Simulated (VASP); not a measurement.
# LaAgSb2 (P4/nmm) in VASP: further runs

Runs on LaAgSb2. Level: PBEsol. Tasks: single point.

All numbers are computed with VASP 6.6.1; they aren't measurements. Logs are shortened: lines on timing, memory, paths and dates and some standing lists are left out, and cuts for length are marked.

### 1 The cell of the first run

The structure is tetragonal, space group P4/nmm (No. 129). Conventional cell: a = 4.411 Å, b = 4.411 Å, c = 10.706 Å, α = 90.00°, β = 90.00°, γ = 90.00°. La (site symmetry 4mm) has 9 Sb at 3.26 to 4.59 Å and 4 Ag at 3.54 Å and 4 La at 4.41 Å within 4.6 Å. Ag (site symmetry -4m2) has 4 Sb at 2.86 Å and 4 Ag at 3.12 Å and 4 La at 3.54 Å within 3.8 Å. Sb (site symmetry 4mm) has 4 Ag at 2.86 Å and 4 La at 3.26 Å within 3.8 Å. Within 4.2 Å of Sb (site symmetry -4m2) lie 8 Sb at 3.12 to 4.17 Å and 4 La at 3.39 Å.

### 2 Single point, PBEsol (26.04 Å³/atom)

INCAR reads:

```
SYSTEM = LaAgSb2
PREC = Accurate
ENCUT = 500
EDIFF = 1E-6
ISMEAR = -1
SIGMA = 0.15
LREAL = .FALSE.
LASPH = .TRUE.
NELM = 200
ALGO = Normal
ISIF = 2
LWAVE = .FALSE.
LCHARG = .FALSE.
GGA = PS
NBANDS = 42
GGA_COMPAT = .FALSE.
LMAXMIX = 6
```

KPOINTS reads:

```
regular mesh
0
G
  8 8 4
  0 0 0
```

POSCAR reads:

```
LaAgSb2
1.0
    4.4111462686      0.0000000000      0.0000000000
    0.0000000000      4.4111462686      0.0000000000
    0.0000000000      0.0000000000     10.7061496981
La Ag Sb
2 2 4
Direct
    0.0000000000      0.5000000000      0.2590020182
    0.5000000000      0.0000000000      0.7409979818
    0.0000000000      0.0000000000      0.0000000000
    0.5000000000      0.5000000000      0.0000000000
    0.0000000000      0.5000000000      0.8305271842
    0.5000000000      0.0000000000      0.1694728158
    0.0000000000      0.0000000000      0.5000000000
    0.5000000000      0.5000000000      0.5000000000
```

Potentials or basis: VASP PAW PBE potentials, release 64 (La, Ag, Sb).

The run is started by

```
> cat potpaw_PBE.64/La/POTCAR potpaw_PBE.64/Ag/POTCAR potpaw_PBE.64/Sb/POTCAR > POTCAR
> mpirun -np 1 vasp_std > vasp.out
```

OUTCAR:

```text
SYSTEM = LaAgSb2
   PREC = Accurate
   ENCUT = 500
   EDIFF = 1E-6
   ISMEAR = -1
   LREAL = .FALSE.
   LASPH = .TRUE.
   NELM = 200
   ISIF = 2
   GGA = PS

 ion  position               nearest neighbor table
   1  0.000  0.500  0.259-   6 3.26   6 3.26   6 3.26   6 3.26   7 3.39   8 3.39   8 3.39   7 3.39
                             4 3.54   3 3.54   4 3.54   3 3.54
   2  0.500  0.000  0.741-   5 3.26   5 3.26   5 3.26   5 3.26   8 3.39   8 3.39   7 3.39   7 3.39
                             3 3.54   4 3.54   4 3.54   3 3.54
   3  0.000  0.000  0.000-   5 2.86   6 2.86   5 2.86   6 2.86   4 3.12   4 3.12   4 3.12   4 3.12
                             2 3.54   1 3.54   2 3.54   1 3.54
   4  0.500  0.500  0.000-   5 2.86   6 2.86   6 2.86   5 2.86   3 3.12   3 3.12   3 3.12   3 3.12
                             1 3.54   2 3.54   2 3.54   1 3.54
   5  0.000  0.500  0.831-   3 2.86   4 2.86   3 2.86   4 2.86   2 3.26   2 3.26   2 3.26   2 3.26

   6  0.500  0.000  0.169-   3 2.86   4 2.86   4 2.86   3 2.86   1 3.26   1 3.26   1 3.26   1 3.26

   7  0.000  0.000  0.500-   8 3.12   8 3.12   8 3.12   8 3.12   2 3.39   2 3.39   1 3.39   1 3.39

   8  0.500  0.500  0.500-   7 3.12   7 3.12   7 3.12   7 3.12   2 3.39   1 3.39   1 3.39   2 3.39

  LATTYP: Found a simple tetragonal cell.
 ALAT       =     4.4111462686
 C/A-ratio  =     2.4270674891

  Lattice vectors:

 A1 = (   4.4111462686,   0.0000000000,   0.0000000000)
 A2 = (   0.0000000000,   4.4111462686,   0.0000000000)
 A3 = (   0.0000000000,   0.0000000000,  10.7061496981)

Analysis of symmetry for initial positions (statically):
=====================================================================
 Subroutine PRICEL returns:
 Original cell was already a primitive cell.

 Routine SETGRP: Setting up the symmetry group for a
 simple tetragonal supercell.

 Subroutine GETGRP returns: Found 16 space group operations
 (whereof  8 operations were pure point group operations)
 out of a pool of 16 trial point group operations.

The static configuration has the point symmetry D_2d.
 The point group associated with its full space group is D_4h.

Analysis of symmetry for dynamics (positions and initial velocities):
=====================================================================
 Subroutine PRICEL returns:
 Original cell was already a primitive cell.

 Routine SETGRP: Setting up the symmetry group for a
 simple tetragonal supercell.

 Subroutine GETGRP returns: Found 16 space group operations
 (whereof  8 operations were pure point group operations)
 out of a pool of 16 trial point group operations.

The dynamic configuration has the point symmetry D_2d.
 The point group associated with its full space group is D_4h.
[... 119 lines left out ...]
   POTIM  = 0.5000    time-step for ionic-motion
   TEBEG  =    0.0;   TEEND  =   0.0 temperature during run
   PSTRESS=    0.0 pullay stress
   NELECT =      64.0000    total number of electrons
   NUPDOWN=      -1.0000    fix difference up-down
   EMIN   =  10.00;   EMAX   =-10.00  energy-range for DOS
   EFERMI =   0.00;   METHOD = LEGACY
   ISMEAR =    -1;   SIGMA  =   0.15  broadening in eV -4-tet -1-fermi 0-gaus
   EFERMI_NEDOS =   21; number of points for ismear=-14 and -15
   IALGO  =     38    algorithm
   IMIX   =      4    mixing-type and parameters
     AMIX     =   0.40;   BMIX     =  1.00
     AMIX_MAG =   1.60;   BMIX_MAG =  1.00
  volume/ion in A,a.u.               =      26.04       175.73
  Fermi-wavevector in a.u.,A,eV,Ry     =   1.104645  2.087476 16.602382  1.220241
  Thomas-Fermi vector in A             =   2.241121
   LORBIT       =      0    0 simple, 1 ext, 2 COOP (PROOUT), +10 PAW based schemes
   GGA     = PS    functional components
   LHFCALC =     F    Hartree Fock is set to
   AEXX    =    0.0000 exact exchange contribution
   IVDW    =     0    specifies the selected vdW correction
   LEPSILON=     F    determine dielectric tensor
   LRPA    =     F    only Hartree local field effects (RPA)
 non-spin polarized calculation
  energy-cutoff  :      500.00
  volume of cell :      208.32
 maximum number of plane-waves:      5344
   NGX = 17   NGY = 17   NGZ = 39

 number of electron      64.0000015 magnetization

 Free energy of the ion-electron system (eV)
  ---------------------------------------------------
  ext. energy  EPLUGINS =         0.00000000
  ---------------------------------------------------
  free energy    TOTEN  =       -41.82047034 eV

  energy without entropy =      -41.64500544  energy(sigma->0) =      -41.73273789

 E-fermi :   8.2033     XC(G=0): -10.5369

 val. band max:        8.1111453551   @ k =   0.3750   0.0000   0.5000
 cond. band min:       8.2189908220   @ k =   0.2500   0.1250   0.2500
 fundamental gap:      0.1078454669
 Fermi energy:         8.2032525395

 k-point     1 :       0.0000    0.0000    0.0000
  band No.  band energies     occupation
      1     -24.3068      2.00000
      2     -24.3059      2.00000
      3      -8.2423      2.00000
      4      -8.1454      2.00000
      5      -8.0016      2.00000
      6      -8.0016      2.00000
[... 1069 lines left out ...]
     41      10.4577      0.00000
     42      10.4636      0.00000

 [... further k-points ...]

------------------------ aborting loop because EDIFF is reached ----------------------------------------

  FORCE on cell =-STRESS in cart. coord.  units (eV):
  Direction    XX          YY          ZZ          XY          YZ          ZX
  --------------------------------------------------------------------------------------
  -------------------------------------------------------------------------------------
  Total       -1.7106539     -1.7106539     -1.7602543      0.0000000      0.0000000     -0.0000000
  in kB      -13.1563829    -13.1563829    -13.5378522      0.0000000      0.0000000     -0.0000000
  external PRESSURE =     -13.2835394 kB  Pullay stress =       0.0000000 kB

 VOLUME and BASIS-vectors are now :
 -----------------------------------------------------------------------------
  energy-cutoff  :      500.00
  volume of cell :      208.32
      direct lattice vectors                 reciprocal lattice vectors
     4.411146269  0.000000000  0.000000000     0.226698445  0.000000000  0.000000000
     0.000000000  4.411146269  0.000000000     0.000000000  0.226698445  0.000000000
     0.000000000  0.000000000 10.706149698     0.000000000  0.000000000  0.093404261

 POSITION                                       TOTAL-FORCE (eV/Angst)
 -----------------------------------------------------------------------------------
      0.00000      2.20557      2.77291         0.000000     -0.000000      0.004793
      2.20557      0.00000      7.93324         0.000000     -0.000000     -0.004793
      0.00000      0.00000      0.00000         0.000000      0.000000      0.000000
      2.20557      2.20557      0.00000         0.000000     -0.000000      0.000000
      0.00000      2.20557      8.89175         0.000000      0.000000     -0.002041
      2.20557      0.00000      1.81440         0.000000     -0.000000      0.002041
      0.00000      0.00000      5.35307         0.000000     -0.000000      0.000000
      2.20557      2.20557      5.35307        -0.000000      0.000000      0.000000
 -----------------------------------------------------------------------------------
    total drift:                                0.000000     -0.000000     -0.000000

  FREE ENERGIE OF THE ION-ELECTRON SYSTEM (eV)
  ---------------------------------------------------
  free  energy   TOTEN  =       -41.8204703433 eV

  energy  without entropy=      -41.6450054377  energy(sigma->0) =      -41.73273789
```

stdout:

```text
POSCAR found type information on POSCAR LaAgSb
 POSCAR found :  3 types and       8 ions
 scaLAPACK will be used
 -----------------------------------------------------------------------------
|                                                                             |
|                                                                             |
|     You enforced a specific xc type in the INCAR file but a different       |
|     I HOPE YOU KNOW WHAT YOU ARE DOING!                                     |
|                                                                             |
 -----------------------------------------------------------------------------

 LDA part: xc-table for (Slater+PW92), standard interpolation
 POSCAR, INCAR and KPOINTS ok, starting setup
 FFT: planning ... GRIDC
 FFT: planning ... GRID_SOFT
 FFT: planning ... GRID
 WAVECAR not read
 entering main loop
```

Run time: 7.6 min. Hardware: 1 thread of AMD EPYC 7R43 (Zen 3), shared host; peak memory 0.49 GiB.

Results:

```yaml
Free_energy: -41.8205 eV
Pressure: -1.3 GPa
Largest_force: 0.005 eV/Å
Band_gap_on_the_k_mesh: zero (bands 32 and 33 overlap by 0.77 eV)
```

Forces in eV/Å, atoms in the order of the input:
```
La   0.000  0.000  0.005
La   0.000  0.000 -0.005
Ag   0.000  0.000  0.000
Ag   0.000  0.000  0.000
Sb   0.000  0.000 -0.002
Sb   0.000  0.000  0.002
Sb   0.000  0.000  0.000
Sb   0.000  0.000  0.000
```

Caveat: the PAW data sets were made with another functional, which shifts forces and pressure a little; spin-orbit coupling is left out, which moves the levels of the heavy elements.

### 3 Single point, PBEsol (22.48 Å³/atom)

This run uses another cell than the first one, of 22.48 Å³/atom.

INCAR reads:

```
PREC = Accurate
ENCUT = 520
EDIFF = 1E-6
ISMEAR = 0
SIGMA = 0.1
LREAL = F
LASPH = T
NELM = 80
ALGO = Normal
ISIF = 2
LWAVE = F
LCHARG = F
GGA = PS
NBANDS = 42
```

KPOINTS reads:

```
regular mesh
0
Gamma
  8 8 4
```

POSCAR reads:

```
LaAgSb2
1.0
    4.2552820551      0.0000000000      0.0000000000
    0.0000000000      4.2552820551      0.0000000000
    0.0000000000      0.0000000000      9.9306600840
La Ag Sb
2 2 4
Direct
    0.0000000000      0.5000000000      0.2568181181
    0.5000000000      0.0000000000      0.7431818819
    0.0000000000      0.0000000000      0.0000000000
    0.5000000000      0.5000000000      0.0000000000
    0.0000000000      0.5000000000      0.8201203035
    0.5000000000      0.0000000000      0.1798796965
    0.0000000000      0.0000000000      0.5000000000
    0.5000000000      0.5000000000      0.5000000000
```

Potentials or basis: VASP PAW PBE potentials, release 64 (La, Ag, Sb).

The run is started by

```
> cat potpaw_PBE.64/La/POTCAR potpaw_PBE.64/Ag/POTCAR potpaw_PBE.64/Sb/POTCAR > POTCAR
> mpirun -np 1 vasp_std > vasp.out
```

Run time: 4.6 min. Hardware: 1 thread of Intel Xeon 6975P-C (Granite Rapids), shared host; peak memory 0.49 GiB.

It converged, with:

```
Free energy            : -40.9629 eV
Pressure               : 11.6 GPa
Largest force          : 0.007 eV/Å
Band gap on the k mesh : zero (bands 32 and 33 overlap by 0.86 eV)
```

Forces in eV/Å, atoms in the order of the input:
```
La   0.000  0.000  0.007
La   0.000  0.000 -0.007
Ag   0.000  0.000  0.000
Ag   0.000  0.000  0.000
Sb   0.000  0.000 -0.002
Sb   0.000  0.000  0.002
Sb   0.000  0.000  0.000
Sb   0.000  0.000  0.000
```

Stress tensor (GPa, compression positive):
```
11.66  0.00  0.00
 0.00 11.66  0.00
 0.00  0.00 11.53
```

Levels at points of the mesh, in eV from the Fermi level:
```tsv
k point	band 28	band 29	band 30	band 31	band 32	band 33	band 34	band 35	band 36	band 37
(0.00, 0.00, 0.00)	-1.48	-1.48	-0.60	0.24	0.39	0.39	1.61	2.03	2.03	2.31
(0.50, 0.00, 0.00)	-1.78	-1.47	-1.47	-0.92	-0.92	-0.38	-0.38	2.38	2.38	2.49
(0.50, 0.50, 0.00)	-2.46	-2.25	-2.25	-1.76	-1.76	2.08	2.08	2.61	2.61	2.63
(0.00, 0.00, 0.50)	-1.58	-1.47	-1.30	-0.07	0.48	0.48	1.57	1.97	2.07	2.07
(0.50, 0.00, 0.50)	-1.92	-0.74	-0.74	-0.68	-0.68	0.32	0.32	1.64	1.64	2.36
(0.50, 0.50, 0.50)	-2.27	-2.10	-2.10	-1.85	-1.85	1.96	1.96	2.30	2.30	2.43
```

Caveat: the cell stands under pressure; the PAW data sets were made with another functional, which shifts forces and pressure a little; spin-orbit coupling is left out, which moves the levels of the heavy elements.

(Part 1 of 2 ends here.)

The gap in the log of VASP goes by the Fermi energy; the results here count the filled bands.